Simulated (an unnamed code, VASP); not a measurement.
# CaSe: VASP beside the unnamed code

Aim: how closely do two programs agree when they are given the same cell, functional and k mesh? The cell is taken from a series of VASP runs on this material, whose earlier steps may have relaxed, scaled or displaced it; both programs get it as it stands.

Program: the unnamed code. Level of theory: plane waves, with VASP 6.6.1 beside it; band structure at r2SCAN, band structure at LDA, spin-orbit coupling and dielectric response at LDA. Results are calculated unless marked as measured.

## (1) The starting structure

Symmetry: Fm-3m, No. 225, cubic system. Conventional cell: a = 5.940 Å, b = 5.940 Å, c = 5.940 Å, α = 90.00°, β = 90.00°, γ = 90.00°. Nearest to Se lie 6 Ca at 2.97 Å. Nearest to Ca lie 6 Se at 2.97 Å. Farther neighbours and most contacts between anions are not listed.

## (2) VASP: band structure, r2SCAN

Levels along a path test the potential and the projectors away from the mesh points.

Lines of VASP's logs that name or quote its potential files are left out.

Contents of INCAR:

```
SYSTEM = CaSe
PREC = Accurate
ENCUT = 350
EDIFF = 1E-06
NELM = 100
ISMEAR = 0
SIGMA = 0.03
LREAL = .FALSE.
ALGO = Normal
METAGGA = R2SCAN
LASPH = .TRUE.
NBANDS = 20
LORBIT = 11
LWAVE = .FALSE.
LCHARG = .FALSE.
KPAR = 4
```

Contents of POSCAR:

```
CaSe
1.0
    0.0000000000      2.9702381052      2.9702381052
    2.9702381052      0.0000000000      2.9702381052
    2.9702381052      2.9702381052      0.0000000000
Se Ca
1 1
Direct
    0.5000000000      0.5000000000      0.5000000000
    0.0000000000      0.0000000000      0.0000000000
```

Contents of KPOINTS:

```
Automatic mesh
0
Gamma
6 6 6
0 0 0
```

Contents of KPOINTS_OPT:

```
Line mode
10
Line-mode
Reciprocal
  0.00000000   0.00000000   0.00000000 GAMMA
  0.50000000   0.00000000   0.50000000 X

  0.50000000   0.00000000   0.50000000 X
  0.50000000   0.25000000   0.75000000 W

  0.50000000   0.25000000   0.75000000 W
  0.37500000   0.37500000   0.75000000 K

  0.37500000   0.37500000   0.75000000 K
  0.00000000   0.00000000   0.00000000 GAMMA

  0.00000000   0.00000000   0.00000000 GAMMA
  0.50000000   0.50000000   0.50000000 L

  0.50000000   0.50000000   0.50000000 L
  0.62500000   0.25000000   0.62500000 U

  0.62500000   0.25000000   0.62500000 U
  0.50000000   0.25000000   0.75000000 W

  0.50000000   0.25000000   0.75000000 W
  0.50000000   0.50000000   0.50000000 L

  0.50000000   0.50000000   0.50000000 L
  0.37500000   0.37500000   0.75000000 K

  0.62500000   0.25000000   0.62500000 U
  0.50000000   0.00000000   0.50000000 X
```

The projector-augmented-wave data sets are Se and Ca_sv (PBE family, release 64).

Started as:

```bash
mpirun -np 4 vasp_std
```

Numbers of over 12 decimals in the logs are rounded to 6 here.

Output:

```text
[banner, memory and clock lines left out]
running    4 mpi-ranks, on    1 nodes
 distrk:  each k-point on    1 cores,    4 groups
 distr:  one band on    1 cores,    1 groups

 POSCAR found type information on POSCAR SeCa
 POSCAR found :  2 types and       2 ions
|                                                                             |
|               ----> ADVICE to this user running VASP <----                  |
|                                                                             |
|     You enforced a specific xc type in the INCAR file but a different       |
|     [... a line on the potential file left out ...]
|     I HOPE YOU KNOW WHAT YOU ARE DOING!                                     |
|                                                                             |

 LDA part: xc-table for (None), standard interpolation
 POSCAR, INCAR and KPOINTS ok, starting setup
 FFT: planning ... GRIDC
 FFT: planning ... GRID_SOFT
 FFT: planning ... GRID
 WAVECAR not read
 entering main loop
       N       E                     dE             d eps       ncg     rms          rms(c)
DAV:   1     0.814352679226E+02    0.81435E+02   -0.59091E+03   640   0.568E+02
DAV:   2    -0.246787251236E+02   -0.10611E+03   -0.10013E+03   760   0.183E+02
DAV:   3    -0.288082910933E+02   -0.41296E+01   -0.40805E+01   804   0.351E+01
DAV:   4    -0.289318642715E+02   -0.12357E+00   -0.12325E+00   892   0.519E+00
DAV:   5    -0.289323839411E+02   -0.51967E-03   -0.51966E-03   800   0.330E-01    0.404E+00
DAV:   6    -0.259690658856E+02    0.29633E+01   -0.12526E+00   940   0.739E+00    0.305E+00
DAV:   7    -0.259882864435E+02   -0.19221E-01   -0.30649E-01   712   0.264E+00    0.665E-01
DAV:   8    -0.259762627412E+02    0.12024E-01   -0.23264E-02   708   0.816E-01    0.619E-01
DAV:   9    -0.259781423007E+02   -0.18796E-02   -0.27462E-03   688   0.414E-01    0.201E-01
DAV:  10    -0.259781597887E+02   -0.17488E-04   -0.67800E-05   760   0.571E-02    0.678E-02
DAV:  11    -0.259781863186E+02   -0.26530E-04   -0.53784E-05   960   0.461E-02    0.133E-02
DAV:  12    -0.259781903096E+02   -0.39910E-05   -0.58663E-06   756   0.177E-02    0.995E-03
DAV:  13    -0.259781895648E+02    0.74482E-06   -0.34789E-07   432   0.445E-03
   1 F= -.25978190E+02 E0= -.25978190E+02  d E =-.602301E-49
 Start KPOINTS_OPT (optional k-point list driver)
k-point batch [1-16\100]
       N       E                     dE             ncg
DAV:   1    -0.161612267595E+04   -0.65121E+04      640
DAV:   2    -0.327552330570E+04   -0.16594E+04      772
DAV:   3    -0.333136157926E+04   -0.55838E+02      768
DAV:   4    -0.333309281987E+04   -0.17312E+01      940
DAV:   5    -0.333310077559E+04   -0.79557E-02      740
DAV:   6    -0.333310088254E+04   -0.10694E-03      944
DAV:   7    -0.333310088284E+04   -0.29770E-06      592
[...]
k-point batch [97-100\100]
       N       E                     dE             ncg
DAV:   1     0.517787450399E+04   -0.21838E+04      160
DAV:   2     0.476518604357E+04   -0.41269E+03      196
DAV:   3     0.475122856554E+04   -0.13957E+02      220
DAV:   4     0.475072472080E+04   -0.50384E+00      208
DAV:   5     0.475072331516E+04   -0.14056E-02      212
DAV:   6     0.475072329512E+04   -0.20042E-04      212
DAV:   7     0.475072329508E+04   -0.39617E-07      172
```

From OUTCAR (step 2):

```text
ion  position               nearest neighbor table
   1  0.500  0.500  0.500-   2 2.97   2 2.97   2 2.97   2 2.97   2 2.97   2 2.97
   2  0.000  0.000  0.000-   1 2.97   1 2.97   1 2.97   1 2.97   1 2.97   1 2.97

  LATTYP: Found a face centered cubic cell.
 ALAT       =     5.9404762104

 Subroutine GETGRP returns: Found 48 space group operations
 (whereof 48 operations were pure point group operations)

The static configuration has the point symmetry O_h .

 Found     16 irreducible k-points:

   k-points           NKPTS =     16   k-points in BZ     NKDIM =     16   number of bands    NBANDS=     20

   dimension x,y,z NGX =    28 NGY =   28 NGZ =   28
   dimension x,y,z NGXF=    56 NGYF=   56 NGZF=   56

   ENCUT  =  350.0 eV  25.72 Ry    5.07 a.u.   6.41  6.41  6.41*2*pi/ulx,y,z

   NELECT =      16.0000    total number of electrons

 k-points in reciprocal lattice and weights: Automatic mesh
   0.00000000  0.00000000  0.00000000       0.005
   0.16666667  0.00000000  0.00000000       0.037
   0.33333333  0.00000000  0.00000000       0.037
   0.50000000  0.00000000  0.00000000       0.019
   0.16666667  0.16666667  0.00000000       0.028
   0.33333333  0.16666667  0.00000000       0.111
   0.50000000  0.16666667  0.00000000       0.111
  -0.33333333  0.16666667  0.00000000       0.111
  -0.16666667  0.16666667  0.00000000       0.056
[...]
-0.33333333  0.33333333  0.16666667       0.111
  -0.33333333  0.50000000  0.16666667       0.056

 average (electrostatic) potential at core
       1 -58.5325       2 -50.2601

 E-fermi :   2.4035

 k-point     1 :       0.0000    0.0000    0.0000
  band No.  band energies     occupation
    ...
      4     -19.3495      2.00000
      5     -10.0519      2.00000
      6       2.0961      2.00000
      7       2.0961      2.00000
      8       2.0961      2.00000
      9       6.1626      0.00000
     10       6.3281      0.00000
     11       6.3281      0.00000
     12       6.3281      0.00000
     13       6.9143      0.00000
    ...

 k-point     2 :       0.1667    0.0000    0.0000
  band No.  band energies     occupation
    ...
      4     -19.3513      2.00000
      5      -9.8914      2.00000
      6       0.9729      2.00000
      7       1.7275      2.00000
      8       1.7275      2.00000
      9       6.2985      0.00000
     10       6.6925      0.00000
     11       6.6925      0.00000
     12       7.5424      0.00000
     13       7.6020      0.00000
    ...

 k-point     3 :       0.3333    0.0000    0.0000
  band No.  band energies     occupation
    ...
      4     -19.3547      2.00000
      5      -9.5439      2.00000
      6      -0.5225      2.00000
      7       1.1643      2.00000
      8       1.1643      2.00000
      9       6.6106      0.00000
     10       7.5389      0.00000
     11       7.5389      0.00000
     12       8.8093      0.00000
     13       9.0718      0.00000
    ...

  Total        0.0088440      0.0088440      0.0088440     -0.0000000      0.0000000     -0.0000000
  in kB        0.2703691      0.2703691      0.2703691     -0.0000000      0.0000000     -0.0000000
  external PRESSURE =       0.2703691 kB  Pullay stress =       0.0000000 kB

  energy-cutoff  :      350.00
  volume of cell :       52.41
      direct lattice vectors                 reciprocal lattice vectors
     0.000000000  2.970238105  2.970238105    -0.168336673  0.168336673  0.168336673
     2.970238105  0.000000000  2.970238105     0.168336673 -0.168336673  0.168336673
     2.970238105  2.970238105  0.000000000     0.168336673  0.168336673 -0.168336673

 POSITION                                       TOTAL-FORCE (eV/Angst)
 -----------------------------------------------------------------------------------
      2.97024      2.97024      2.97024        -0.000000      0.000000     -0.000000
      0.00000      0.00000      0.00000         0.000000     -0.000000      0.000000
 -----------------------------------------------------------------------------------
    total drift:                                0.000000      0.000000      0.000000

  FREE ENERGIE OF THE ION-ELECTRON SYSTEM (eV)
  ---------------------------------------------------
  free  energy   TOTEN  =       -25.9781895648 eV

  energy  without entropy=      -25.9781895648  energy(sigma->0) =      -25.97818956

 total charge
# of ion       s       p       d       tot
------------------------------------------
    1        1.425   2.549   0.004   3.978
    2        2.027   5.854   0.215   8.096
--------------------------------------------------
tot          3.451   8.404   0.220  12.075

[... 3 further parts left out ...]
```

The run ends at a pressure of 0.03 GPa.

## (3) the unnamed code: band structure, r2SCAN

The unnamed code runs on its default PAW (the set named soft_2) files.

The same cell, functional, mesh and smearing now go to the unnamed code, which takes its cutoff from its data sets.

Contents of input.yaml:

```yaml
crystal:
  lattice:
    - [0.0, 2.9702381052, 2.9702381052]
    - [2.9702381052, 0.0, 2.9702381052]
    - [2.9702381052, 2.9702381052, 0.0]
  atoms:
    - { symbol: Se, position: [0.5, 0.5, 0.5] }
    - { symbol: Ca, position: [0.0, 0.0, 0.0] }
hamiltonian:
  xc: r2scan
  pseudopotentials: { kind: paw }
kpoints:
  mp_grid: { grid: [6, 6, 6] }
  band_path:
    path:
      - [0.0, 0.0, 0.0]
      - [0.16667, 0.0, 0.16667]
      - [0.33333, 0.0, 0.33333]
      - [0.5, 0.0, 0.5]
      - [0.5, 0.08333, 0.58333]
      - [0.5, 0.19444, 0.69444]
      - [0.5, 0.25, 0.75]
      - [0.45833, 0.29167, 0.75]
      - [0.40278, 0.34722, 0.75]
      - [0.375, 0.375, 0.75]
      - [0.20833, 0.20833, 0.41667]
      - [0.08333, 0.08333, 0.16667]
      - [0.0, 0.0, 0.0]
      - [0.22222, 0.22222, 0.22222]
      - [0.38889, 0.38889, 0.38889]
      - [0.51389, 0.47222, 0.51389]
      - [0.55556, 0.38889, 0.55556]
      - [0.61111, 0.27778, 0.61111]
      - [0.61111, 0.25, 0.63889]
      - [0.56944, 0.25, 0.68056]
      - [0.51389, 0.25, 0.73611]
      - [0.5, 0.27778, 0.72222]
      - [0.5, 0.38889, 0.61111]
      - [0.5, 0.47222, 0.52778]
      - [0.48611, 0.48611, 0.52778]
      - [0.43056, 0.43056, 0.63889]
      - [0.38889, 0.38889, 0.72222]
      - [0.59722, 0.19444, 0.59722]
      - [0.55556, 0.11111, 0.55556]
      - [0.5, 0.0, 0.5]
    npoints: 1
scf:
  occupations: { method: gaussian, width: 0.03 }
  n_extra_bands: 7
output:
  forces: true
  stress: true
  eigenvalues: true
  write_density: true
  write_potential: true
  elf: true
  volumetric_format: npy
```

Started as:

```bash
dft run input.yaml --threads 2 --pin off --max-ram 4608MiB --backend cpu --events-out ev --progress --plain --runs-dir out
```

Output:

```text
scf.n_extra_bands = 7 over 13 filled bands (N_el = 26.0): the run solves 20 bands
Engine: dft, aarch64-unknown-linux-gnu
Pseudopotentials: kind: paw
Pseudopotential: Se, paw, valence charge 16, recommended cutoff 500 eV (meta_gga), Se.paw
Pseudopotential: Ca, paw, valence charge 10, recommended cutoff 500 eV (meta_gga), Ca.paw
Functional definition: r2SCAN
  parameter k0 = 0.174
  parameter k1 = 0.065
  parameter a1 = 4.9479
  exchange = r2scan_x(k0 = k0, k1 = k1, a1 = a1)
  correlation = r2scan_c
Crystal: 2 atoms, lattice volume = 52.409 Å³
Basis set: ecut = 500 eV, 1363 PW (Γ), exchange–correlation on 128×128×128 points (64 copies of the dense FFT grid, shifted against one another)
Bands: 20, of which v1, the nominal top of the filled ones, is band 13 counted from 1 (12 counted from 0)
Symmetry: 48 space group operations
Space group: Fm-3m (ITA 225), of the structure as read, at distance tolerance 3.7e-5 Å
k-points: 16 of 216
Non-local potential: Se, projectors of the file, l = 0: 2, l = 1: 2, l = 2: 3, l = 3: 1
Non-local potential: Ca, projectors of the file, l = 0: 3, l = 1: 2, l = 2: 2
PAW form: soft (Blöchl's): semilocal exchange-correlation on the pseudo side does not see the compensation charge
PAW frozen core: Se, regenerated for the run's functional (the file was generated under x = pbe(κ = 0.804, μ = 0.219515), c = pbe(β = 0.066725))
PAW frozen core: Ca, regenerated for the run's functional (the file was generated under x = pbe(κ = 0.804, μ = 0.219515), c = pbe(β = 0.066725))
PAW one-centre angular grid: Se, 590 points (default); XC on 160 Gauss nodes
PAW one-centre angular grid: Ca, 302 points (default); XC on 160 Gauss nodes
Initial density: superposition of atomic densities (neutral atoms: chi_scale 0, normalization atom), corrected by the library's trained network
Initial wavefunctions: pseudopotential atomic-orbital guess
Functional: x = r2scan, c = r2scan; τ floored in thin density (d = 2e-4 eV/Å³)
SCF iter   1: F=—  HF=-7304.413011 eV  |F-HF|=—  |Δ(HF+E_count)|=         —  Δρ=5.70e-3  dr2=2.60e-2  dr2_τ=8.91e-3  ethr=1.77e-3  ⟨swp⟩=7.2  Hψ=1878  notcnv=0  defer=1
preconditioner: auto → none  [insulator: Δε(μ)=2.650 eV  Ē_g=10.799 eV  σ=0.030 eV  W_gap=1.00  n_scr=14 (ndim 8)  ℏωp=14.5 eV  f_vac=0.001  D(μ)=0.00/eV (n_scr^D=0)  ε∞_Penn≈2.8]
SCF iter   2: F=—  HF=-7304.448309 eV  |F-HF|=—  |Δ(HF+E_count)|=   3.53e-2  Δρ=1.85e-3  dr2=1.03e-3  dr2_τ=4.28e-4  ethr=9.99e-5  ⟨swp⟩=3.9  Hψ=782  notcnv=0  defer=22
SCF iter   3: F=—  HF=-7304.448353 eV  |F-HF|=—  |Δ(HF+E_count)|=   4.39e-5  Δρ=8.76e-4  dr2=1.93e-4  dr2_τ=1.76e-5  ethr=3.97e-6  ⟨swp⟩=2.0  Hψ=509  notcnv=0  defer=22
SCF iter   4: F=—  HF=-7304.448459 eV  |F-HF|=—  |Δ(HF+E_count)|=   1.06e-4  Δρ=2.68e-4  dr2=1.92e-5  dr2_τ=3.94e-6  ethr=7.44e-7  ⟨swp⟩=2.0  Hψ=426  notcnv=0  defer=22
SCF iter   5: F=—  HF=-7304.448464 eV  |F-HF|=—  |Δ(HF+E_count)|=   4.71e-6  Δρ=3.81e-5  dr2=4.06e-7  dr2_τ=3.82e-8  ethr=7.38e-8  ⟨swp⟩=3.0  Hψ=554  notcnv=0  defer=22
SCF iter   6: F=-7304.448464 eV  HF=-7304.448464 eV  |F-HF|=1.13e-8  |Δ(HF+E_count)|=   5.51e-8  Δρ=4.79e-6  dr2=1.15e-8  dr2_τ=1.02e-9  ethr=3.85e-10  ⟨swp⟩=12.3  Hψ=2203  notcnv=0
SCF 1 converged in 6 iterations: F = -7304.448464 eV  dr2 = 1.15e-8
  greatest PAW one-centre occupation: 1.000 electrons in one spin orbital (limit 2), on the Se atom at site 0 (counted from 0), in its partial waves of l = 2
NSCF: frozen V_eff on 30 k-points
SCF converged after 6 iterations
Free energy (F): -7304.448464 eV
Harris-Foulkes:  -7304.448464 eV  (|F-HF|=1.13e-8)
Internal energy: -7304.448464 eV  (E = F + TS)
E sigma→0 (E₀):  -7304.448464 eV
Fermi energy:    7.930653 eV
--- Per-component energies (eV) ---
  E_band       = -535.780949
  E_kinetic    = 398.358953
  E_local      = -3220.612546  (includes V_loc(G=0)·N_el)
  E_nonlocal   = -533.369033
  E_hartree    = 1479.017962
  E_xc         = -236.808369
  E_vxc        = -301.765770  (∫ρ·V_xc dr)
  E_paw        = -2788.179657  (= ΣΔE_a)
  E_vpaw       = 146.791995  (= ΣTr[D̂ρ^β])
  E_aug_tail   = -0.000209  (compensation charges beyond the density's cutoff)
  E_vtau       = 16.782269  (kinetic-family band-sum trace: ∫τ·v_τ [+ j·A + Jᵃ·Aᵃ] dr)
  E_ewald      = -2400.870131
  E_core_change = -1.985436  (= ΣΔE_core)
  E_smearing   = -0.000000  (= −TS)
  E_closure    = 0.000000  (closes the sum)
  Σ components = -7304.448464   (vs F -7304.448464, Δ=0.00e0)
--- Forces (eV/Å), atoms counted from 1 ---
  atom   1  Se     0.00000000    -0.00000000    -0.00000000
  atom   2  Ca    -0.00000000     0.00000000    -0.00000000
  max |Σ_I F_I| component: 1.58e-30 eV/Å
--- Stress (GPa, compression-positive) ---
       -0.146673      -0.000000      -0.000000
        0.000000      -0.146673      -0.000000
       -0.000000      -0.000000      -0.146673
  P = ⅓ Tr σ = -0.1467 GPa (-1.467 kbar)
--- Band table (eV; the first three rows and the last of 16) ---
  k-point 0: bands = [... 9 lower, -5.4755, 6.6690, 6.6690, 6.6690, 10.7367, 10.8936, 10.8936, 10.8936, ... 3 higher]
  k-point 1: bands = [... 9 lower, -5.3155, 5.5455, 6.3014, 6.3014, 10.8670, 11.2574, 11.2574, 12.1157, ... 3 higher]
  k-point 2: bands = [... 9 lower, -4.9692, 4.0496, 5.7394, 5.7394, 11.1802, 12.1002, 12.1002, 13.3761, ... 3 higher]
  k-point 15: bands = [... 9 lower, -4.8222, 4.4006, 5.1137, 5.1896, 10.4828, 12.4529, 12.5662, 13.0691, ... 3 higher]
```

It took 2.8 s on 2 threads of Arm Neoverse V1, shared host; peak memory 0.44 GiB.

The column dr2 measures how far the density is from self-consistency, as an energy; F and HF (Harris–Foulkes) agree once it is small.

## (4) Differences

Known differences besides the potentials themselves: VASP keeps PBE cores, the unnamed code makes them for the functional; the data sets hold 26 valence electrons in the unnamed code (default PAW (the set named soft_2) files) and 16 in VASP; the cutoff is 500 eV in the unnamed code and 350 eV in VASP. Total energies have different zeros and are not compared.

The two programs side by side:

```
                     quantity  unnamed  VASP  difference
               pressure (GPa)   -0.15   0.03       -0.17
gap over the path points (eV)   2.523  2.524       0.000
```

Levels at points of the path, from each program's valence-band top (eV; 3 filled, then empty):

```
k (reciprocal lattice)                           unnamed                              VASP
     0.000 0.000 0.000     0.00 0.00 0.00 4.07 4.22 4.22     0.00 0.00 0.00 4.07 4.23 4.23
     0.167 0.000 0.167  -1.37 -0.35 -0.35 3.67 4.74 4.99  -1.37 -0.35 -0.35 3.68 4.74 5.00
     0.333 0.000 0.333  -2.42 -0.79 -0.79 2.85 5.38 5.56  -2.42 -0.79 -0.79 2.86 5.38 5.56
     0.500 0.000 0.500  -2.52 -0.94 -0.94 2.52 5.59 5.75  -2.51 -0.94 -0.94 2.52 5.59 5.75
     0.500 0.083 0.583  -2.45 -1.14 -1.13 2.90 5.68 6.21  -2.45 -1.14 -1.13 2.90 5.68 6.22
     0.500 0.194 0.694  -2.18 -1.70 -1.56 4.18 5.61 5.82  -2.17 -1.70 -1.56 4.18 5.62 5.82
     0.500 0.250 0.750  -1.96 -1.96 -1.64 4.92 4.92 5.85  -1.96 -1.96 -1.64 4.93 4.93 5.86
     0.458 0.292 0.750  -2.12 -1.93 -1.47 4.38 5.46 5.93  -2.11 -1.92 -1.47 4.38 5.47 5.93
     0.403 0.347 0.750  -2.23 -2.00 -1.15 3.86 6.06 6.22  -2.22 -1.99 -1.15 3.87 6.07 6.22
     0.375 0.375 0.750  -2.24 -2.01 -1.10 3.79 6.27 6.28  -2.24 -2.00 -1.10 3.79 6.28 6.29
```

Among the levels compared at these points, filled levels agree within 5 meV and empty ones within 17 meV.

## (5) Other set-ups

Further runs change the set-up of one program: the unnamed code's method, potentials or start, or VASP's data sets, cutoff or form of LDA. The table gives the unnamed code less VASP for each quantity, since a change that brings one quantity closer may part another.

```
                              run  pressure (GPa)  gap over the path points (eV)
                         as above           -0.17                        -4.0e-4
The unnamed code's all-electron LAPW method           -0.18                         0.0012
```

The further unnamed-code run took 8.7 s on 2 threads of Arm Neoverse V1, shared host.

(Part 1 of 2 ends here.)

[Lines on the potential files, build, host, timing and source positions are cut from VASP's logs without a mark.]

[Logs are printed without paths, hosts, clocks, repeated set-up lines and the standing remarks that a program may print on its own settings, such as how far it seeks lower states.]

[Hosts, paths, dates, database ids (printed as entryN), source tags and the programs' standing remarks are cut or masked in the printed files.]
